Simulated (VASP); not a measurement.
# Al23BiO36 (a cell with a defect) in VASP: single point with LDA

Aim: the single point of Al23BiO36 (a cell with a defect) with LDA.

Everything below comes from runs of VASP 6.6.1. Logs are shortened: lines on timing, memory, paths and dates and some standing lists are left out, and cuts for length are marked.

## Step 1: The cell of the first run

The cell holds a defect, 60 atoms: a = 4.760 Å, b = 4.760 Å, c = 25.991 Å, α = 90.00°, β = 90.00°, γ = 60.00°.

## Step 2: Single point, LDA

Input file INCAR:

```
SYSTEM = Al23BiO36
ALGO = Normal
EDIFF = 1E-6
ENCUT = 520
GGA = CA
ISIF = 2
ISMEAR = 0
LASPH = .True.
LCHARG = .True.
LELF = .True.
LREAL = Auto
LUSENCCL = .False.
LVHAR = .True.
LWAVE = .False.
NBANDS = 186
NELM = 60
PREC = Accurate
SIGMA = 0.01
```

Input file KPOINTS:

```
k-points
0
Gamma
  3 3 2
  0 0 0
```

Input file POSCAR:

```
Al23BiO36
1.0
    2.3802500000     -4.1227139347      0.0000000000
   -2.3802500000     -4.1227139347      0.0000000000
    0.0000000000      0.0000000001    -25.9912000002
Bi Al O
1 23 36
Direct
    0.0000000000      0.0000000000      0.8131173684
    0.3333333333      0.3333333333      0.6525105732
    0.6666666667      0.6666666667      0.4878293652
    0.0000000000      0.0000000000      0.3233310475
    0.3333333333      0.3333333333      0.1588624512
    0.6666666667      0.6666666667      0.9941578236
    0.0000000000      0.0000000000      0.9296576688
    0.3333333333      0.3333333333      0.7524706902
    0.6666666667      0.6666666667      0.5890068017
    0.0000000000      0.0000000000      0.4244098899
    0.3333333333      0.3333333333      0.2599317165
    0.6666666667      0.6666666667      0.0954393508
    0.0000000000      0.0000000000      0.6706265719
    0.3333333333      0.3333333333      0.5066578581
    0.6666666667      0.6666666667      0.3421718664
    0.0000000000      0.0000000000      0.1776714380
    0.3333333333      0.3333333333      0.0135913120
    0.6666666667      0.6666666667      0.8477345050
    0.0000000000      0.0000000000      0.5698961744
    0.3333333333      0.3333333333      0.4055765882
    0.6666666667      0.6666666667      0.2410895175
    0.0000000000      0.0000000000      0.0765679548
    0.3333333333      0.3333333333      0.9134047806
    0.6666666667      0.6666666667      0.7391654520
    0.6464319386      0.0269589312      0.7040324872
    0.9722527156      0.3614018812      0.5388232023
    0.3056938259      0.6947286423      0.3743570192
    0.6390344330      0.0280564137      0.2098720483
    0.9721187120      0.3617799891      0.0454280862
    0.3206452143      0.6862315603      0.8819402434
    0.0269589312      0.3266091302      0.7040324872
    0.3614018812      0.6663454032      0.5388232023
    0.6947286423     -0.0004224682      0.3743570192
    0.0280564137      0.3329091533      0.2098720483
    0.3617799891      0.6661012989      0.0454280862
    0.6862315603     -0.0068767746      0.8819402434
    0.3266091302      0.6464319386      0.7040324872
    0.6663454032      0.9722527156      0.5388232023
   -0.0004224682      0.3056938259      0.3743570192
    0.3329091533      0.6390344330      0.2098720483
    0.6661012989      0.9721187120      0.0454280862
   -0.0068767746      0.3206452143      0.8819402434
    0.4526402355      0.9828692691      0.7899175666
    0.6937081468      0.3061123917      0.6210586772
    0.0280692820      0.6390254236      0.4566000301
    0.3613982445      0.9723600179      0.2921151604
    0.6947136880      0.3056433592      0.1276257883
    0.0291111750      0.6407201021      0.9632701022
    0.9828692691      0.5644904954      0.7899175666
    0.3061123917      0.0001794615      0.6210586772
    0.6390254236      0.3329052944      0.4566000301
    0.9723600179      0.6662417376      0.2921151604
    0.3056433592     -0.0003570472      0.1276257883
    0.6407201021      0.3301687229      0.9632701022
    0.5644904954      0.4526402355      0.7899175666
    0.0001794615      0.6937081468      0.6210586772
    0.3329052944      0.0280692820      0.4566000301
    0.6662417376      0.3613982445      0.2921151604
   -0.0003570472      0.6947136880      0.1276257883
    0.3301687229      0.0291111750      0.9632701022
```

Potentials or basis: VASP PAW LDA potentials, release 64 (Bi_d, Al, O).

Started as:

```bash
> cat potpaw_LDA.64/Bi_d/POTCAR potpaw_LDA.64/Al/POTCAR potpaw_LDA.64/O/POTCAR > POTCAR
> mpirun -np 1 vasp_std > vasp.out
```

OUTCAR:

```text
SYSTEM = Al23BiO36
   EDIFF = 1E-6
   ENCUT = 520
   GGA = CA
   ISIF = 2
   ISMEAR = 0
   LASPH = .True.
   LREAL = Auto
   NELM = 60
   PREC = Accurate

 ion  position               nearest neighbor table
   1  0.000  0.000  0.813-  49 2.20  43 2.20  55 2.20  42 2.34  30 2.34  36 2.34  43 2.72  49 2.72
                            55 2.72  18 2.89  18 2.89  18 2.89   7 3.03   8 3.17   8 3.17   8 3.17
   2  0.333  0.333  0.653-  50 1.85  56 1.85  44 1.85  31 1.99  25 1.99  37 1.99   8 2.60  13 2.79
                            13 2.79  13 2.79   9 3.21   9 3.21   9 3.21
   3  0.667  0.667  0.488-  45 1.85  57 1.85  51 1.85  38 1.97  26 1.97  32 1.97   9 2.63  14 2.79
                            14 2.79  14 2.79  10 3.20  10 3.20  10 3.20
   4  0.000  0.000  0.323-  52 1.85  46 1.85  58 1.85  39 1.97  27 1.97  33 1.97  10 2.63  15 2.79
                            15 2.79  15 2.79  11 3.20  11 3.20  11 3.20
   5  0.333  0.333  0.159-  53 1.85  59 1.85  47 1.85  34 1.97  28 1.97  40 1.97  11 2.63  16 2.79
                            16 2.79  16 2.79  12 3.20  12 3.20  12 3.20
   6  0.667  0.667  0.994-  48 1.85  60 1.85  54 1.85  41 1.97  29 1.97  35 1.97  12 2.63  17 2.79
                            17 2.79  17 2.79   7 3.22   7 3.22   7 3.22
   7  0.000  0.000  0.930-  60 1.86  48 1.86  54 1.86  36 1.95  42 1.95  30 1.95  23 2.78  23 2.78
                            23 2.78   1 3.03   6 3.22   6 3.22   6 3.22
   8  0.333  0.333  0.752-  43 1.76  49 1.76  55 1.76  31 1.94  25 1.94  37 1.94   2 2.60  24 2.77
                            24 2.77  24 2.77   1 3.17   1 3.17   1 3.17
   9  0.667  0.667  0.589-  56 1.85  50 1.85  44 1.85  38 1.95  26 1.95  32 1.95   3 2.63  19 2.79
                            19 2.79  19 2.79   2 3.21   2 3.21   2 3.21
  10  0.000  0.000  0.424-  57 1.86  45 1.86  51 1.86  33 1.95  27 1.95  39 1.95   4 2.63  20 2.79
[... 13 lines left out ...]
  17  0.333  0.333  0.014-  29 1.85  41 1.85  35 1.85  60 1.96  48 1.96  54 1.96  23 2.60   6 2.79
                             6 2.79   6 2.79  22 3.20  22 3.20  22 3.20
  18  0.667  0.667  0.848-  36 1.83  42 1.83  30 1.83  49 2.01  43 2.01  55 2.01  24 2.82   1 2.89
                             1 2.89   1 2.89  23 3.24  23 3.24  23 3.24
  19  0.000  0.000  0.570-  38 1.84  26 1.84  32 1.84  50 1.97  44 1.97  56 1.97  13 2.62   9 2.79
                             9 2.79   9 2.79  14 3.20  14 3.20  14 3.20
  20  0.333  0.333  0.406-  39 1.85  33 1.85  27 1.85  57 1.97  45 1.97  51 1.97  14 2.63  10 2.79
                            10 2.79  10 2.79  15 3.20  15 3.20  15 3.20
  21  0.667  0.667  0.241-  28 1.85  34 1.85  40 1.85  52 1.97  46 1.97  58 1.97  15 2.63  11 2.79
                            11 2.79  11 2.79  16 3.20  16 3.20  16 3.20
  22  0.000  0.000  0.077-  41 1.85  29 1.85  35 1.85  53 1.97  47 1.97  59 1.97  16 2.63  12 2.79
                            12 2.79  12 2.79  17 3.20  17 3.20  17 3.20
  23  0.333  0.333  0.913-  42 1.84  36 1.84  30 1.84  60 1.95  48 1.95  54 1.95  17 2.60   7 2.78
                             7 2.78   7 2.78  18 3.24  18 3.24  18 3.24
  24  0.667  0.667  0.739-  49 1.87  43 1.87  55 1.87  25 1.90  31 1.90  37 1.90   8 2.77   8 2.77
                             8 2.77  18 2.82  13 3.28  13 3.28  13 3.28   1 3.35   1 3.35   1 3.35
  25  0.646  0.027  0.704-  13 1.84  24 1.90   8 1.94   2 1.99
  26  0.972  0.361  0.539-  19 1.84  14 1.86   9 1.95   3 1.97
  27  0.306  0.695  0.374-  20 1.85  15 1.85  10 1.95   4 1.97
  28  0.639  0.028  0.210-  21 1.85  16 1.86  11 1.95   5 1.97
  29  0.972  0.362  0.045-  22 1.85  17 1.85  12 1.95   6 1.97
  30  0.321  0.686  0.882-  18 1.83  23 1.84   7 1.95   1 2.34
[... 10 lines left out ...]
  41  0.666  0.972  0.045-  22 1.85  17 1.85  12 1.95   6 1.97
[... 278 lines left out ...]
   GGA     = CA    functional components
   LHFCALC =     F    Hartree Fock is set to
   AEXX    =    0.0000 exact exchange contribution
   IVDW    =     0    specifies the selected vdW correction
   LEPSILON=     F    determine dielectric tensor
   LRPA    =     F    only Hartree local field effects (RPA)
 non-spin polarized calculation
 Gauss-broadening in eV      SIGMA  =   0.01
  energy-cutoff  :      520.00
  volume of cell :      510.11
 maximum number of plane-waves:     13788
   NGX = 17   NGY = 17   NGZ = 97

 number of electron     299.9999930 magnetization

 Free energy of the ion-electron system (eV)
  ---------------------------------------------------
  ext. energy  EPLUGINS =         0.00000000
  ---------------------------------------------------
  free energy    TOTEN  =      -491.33943641 eV

  energy without entropy =     -491.33943641  energy(sigma->0) =     -491.33943641

 E-fermi :   7.8913     XC(G=0): -12.2821

 val. band max:        7.8183694033   @ k =   0.3333   0.0000   0.0000
 cond. band min:      11.7515289267   @ k =   0.0000   0.0000   0.5000
 fundamental gap:      3.9331595233
 Fermi energy:         7.8912804993

 k-point     1 :       0.0000    0.0000    0.0000
  band No.  band energies     occupation
      1     -14.3965      2.00000
      2     -14.3965      2.00000
      3     -14.3690      2.00000
      4     -14.2090      2.00000
      5     -14.2090      2.00000
      6     -13.1292      2.00000
[... 979 lines left out ...]
    161      15.5926      0.00000
    162      15.6018      0.00000
 [bands above 162 left out]

------------------------ aborting loop because EDIFF is reached ----------------------------------------

  FORCE on cell =-STRESS in cart. coord.  units (eV):
  Direction    XX          YY          ZZ          XY          YZ          ZX
  --------------------------------------------------------------------------------------
  -------------------------------------------------------------------------------------
  Total       12.4034514     12.4034514      4.8261985     -0.0000002     -0.0000000      0.0000000
  in kB       38.9574956     38.9574956     15.1584104     -0.0000008     -0.0000000      0.0000000
  external PRESSURE =      31.0244672 kB  Pullay stress =       0.0000000 kB

 VOLUME and BASIS-vectors are now :
 -----------------------------------------------------------------------------
  energy-cutoff  :      520.00
  volume of cell :      510.11
      direct lattice vectors                 reciprocal lattice vectors
     2.380250000 -4.122713935  0.000000000     0.210061968 -0.121279334 -0.000000000
    -2.380250000 -4.122713935  0.000000000    -0.210061968 -0.121279334 -0.000000000
     0.000000000  0.000000000-25.991200000     0.000000000 -0.000000000 -0.038474561

 POSITION                                       TOTAL-FORCE (eV/Angst)
 -----------------------------------------------------------------------------------
      0.00000      0.00000    -21.13390        -0.000000     -0.000000      0.264500
      0.00000     -2.74848    -16.95953        -0.000000      0.000000     -0.014269
      0.00000     -5.49695    -12.67927        -0.000000      0.000000     -0.007896
      0.00000      0.00000     -8.40376        -0.000000      0.000000     -0.010481
      0.00000     -2.74848     -4.12903        -0.000000      0.000000     -0.008748
      0.00000     -5.49695    -25.83935        -0.000000      0.000000     -0.009028
[... 52 lines left out ...]
      0.72581     -6.98535     -3.31715        -0.006581     -0.010049      0.004194
      0.71659     -1.48121    -25.03655        -0.003032     -0.010191     -0.001477
 -----------------------------------------------------------------------------------
    total drift:                                0.000003     -0.000002      0.041270

  FREE ENERGIE OF THE ION-ELECTRON SYSTEM (eV)
  ---------------------------------------------------
  free  energy   TOTEN  =      -491.3394364082 eV

  energy  without entropy=     -491.3394364082  energy(sigma->0) =     -491.33943641
```

Run time: 69 s. Hardware: 1 × NVIDIA H100 80GB with 1 thread of Intel Xeon Platinum 8481C at 2.70GHz (Sapphire Rapids), shared host; peak memory 1.6 GiB.

Results:

* Free energy: -491.3394 eV
* Pressure: 3.1 GPa
* Largest force: 0.322 eV/Å
* Band gap on the k mesh: 3.93 eV

Forces in eV/Å, atoms in the order of the input:
```
Bi   0.000  0.000  0.265
Al   0.000  0.000 -0.014
Al   0.000  0.000 -0.008
Al   0.000  0.000 -0.010
Al   0.000  0.000 -0.009
Al   0.000  0.000 -0.009
Al   0.000  0.000  0.000
Al   0.000  0.000  0.031
Al   0.000  0.000  0.002
Al   0.000  0.000  0.004
Al   0.000  0.000  0.000
Al   0.000  0.000  0.000
Al   0.000  0.000  0.013
Al   0.000  0.000  0.001
Al   0.000  0.000  0.003
Al   0.000  0.000 -0.003
Al   0.000  0.000 -0.001
Al   0.000  0.000  0.093
Al   0.000  0.000 -0.009
Al   0.000  0.000 -0.009
Al   0.000  0.000 -0.008
Al   0.000  0.000 -0.009
Al   0.000  0.000 -0.010
Al   0.000  0.000  0.042
O   -0.017  0.020  0.008
O   -0.014 -0.004 -0.008
O   -0.013 -0.007  0.011
O   -0.012 -0.002 -0.001
O   -0.012  0.000  0.004
O   -0.028 -0.003 -0.003
O   -0.009 -0.025  0.008
O    0.010 -0.010 -0.008
O    0.012 -0.008  0.011
O    0.007 -0.010 -0.001
O    0.006 -0.010  0.004
O    0.016 -0.023 -0.003
O    0.026  0.005  0.008
O    0.004  0.014 -0.008
O    0.001  0.015  0.011
O    0.005  0.011 -0.001
O    0.006  0.011  0.004
O    0.012  0.026 -0.003
O    0.148 -0.252 -0.135
O    0.014 -0.002  0.000
O    0.012 -0.001  0.000
O    0.012 -0.001  0.003
O    0.012 -0.001  0.004
O    0.010  0.002 -0.001
O    0.144  0.254 -0.135
O   -0.005  0.013  0.000
O   -0.005  0.011  0.000
O   -0.005  0.011  0.003
O   -0.005  0.011  0.004
O   -0.007  0.008 -0.001
O   -0.292 -0.002 -0.135
O   -0.009 -0.011  0.000
O   -0.007 -0.010  0.000
O   -0.007 -0.010  0.003
O   -0.007 -0.010  0.004
O   -0.003 -0.010 -0.001
```

Stress tensor (GPa, compression positive):
```
3.90 0.00 0.00
0.00 3.90 0.00
0.00 0.00 1.52
```

Caveat: the k points lie up to 0.51 Å⁻¹ apart; spin-orbit coupling is left out, which moves the levels of the heavy elements.
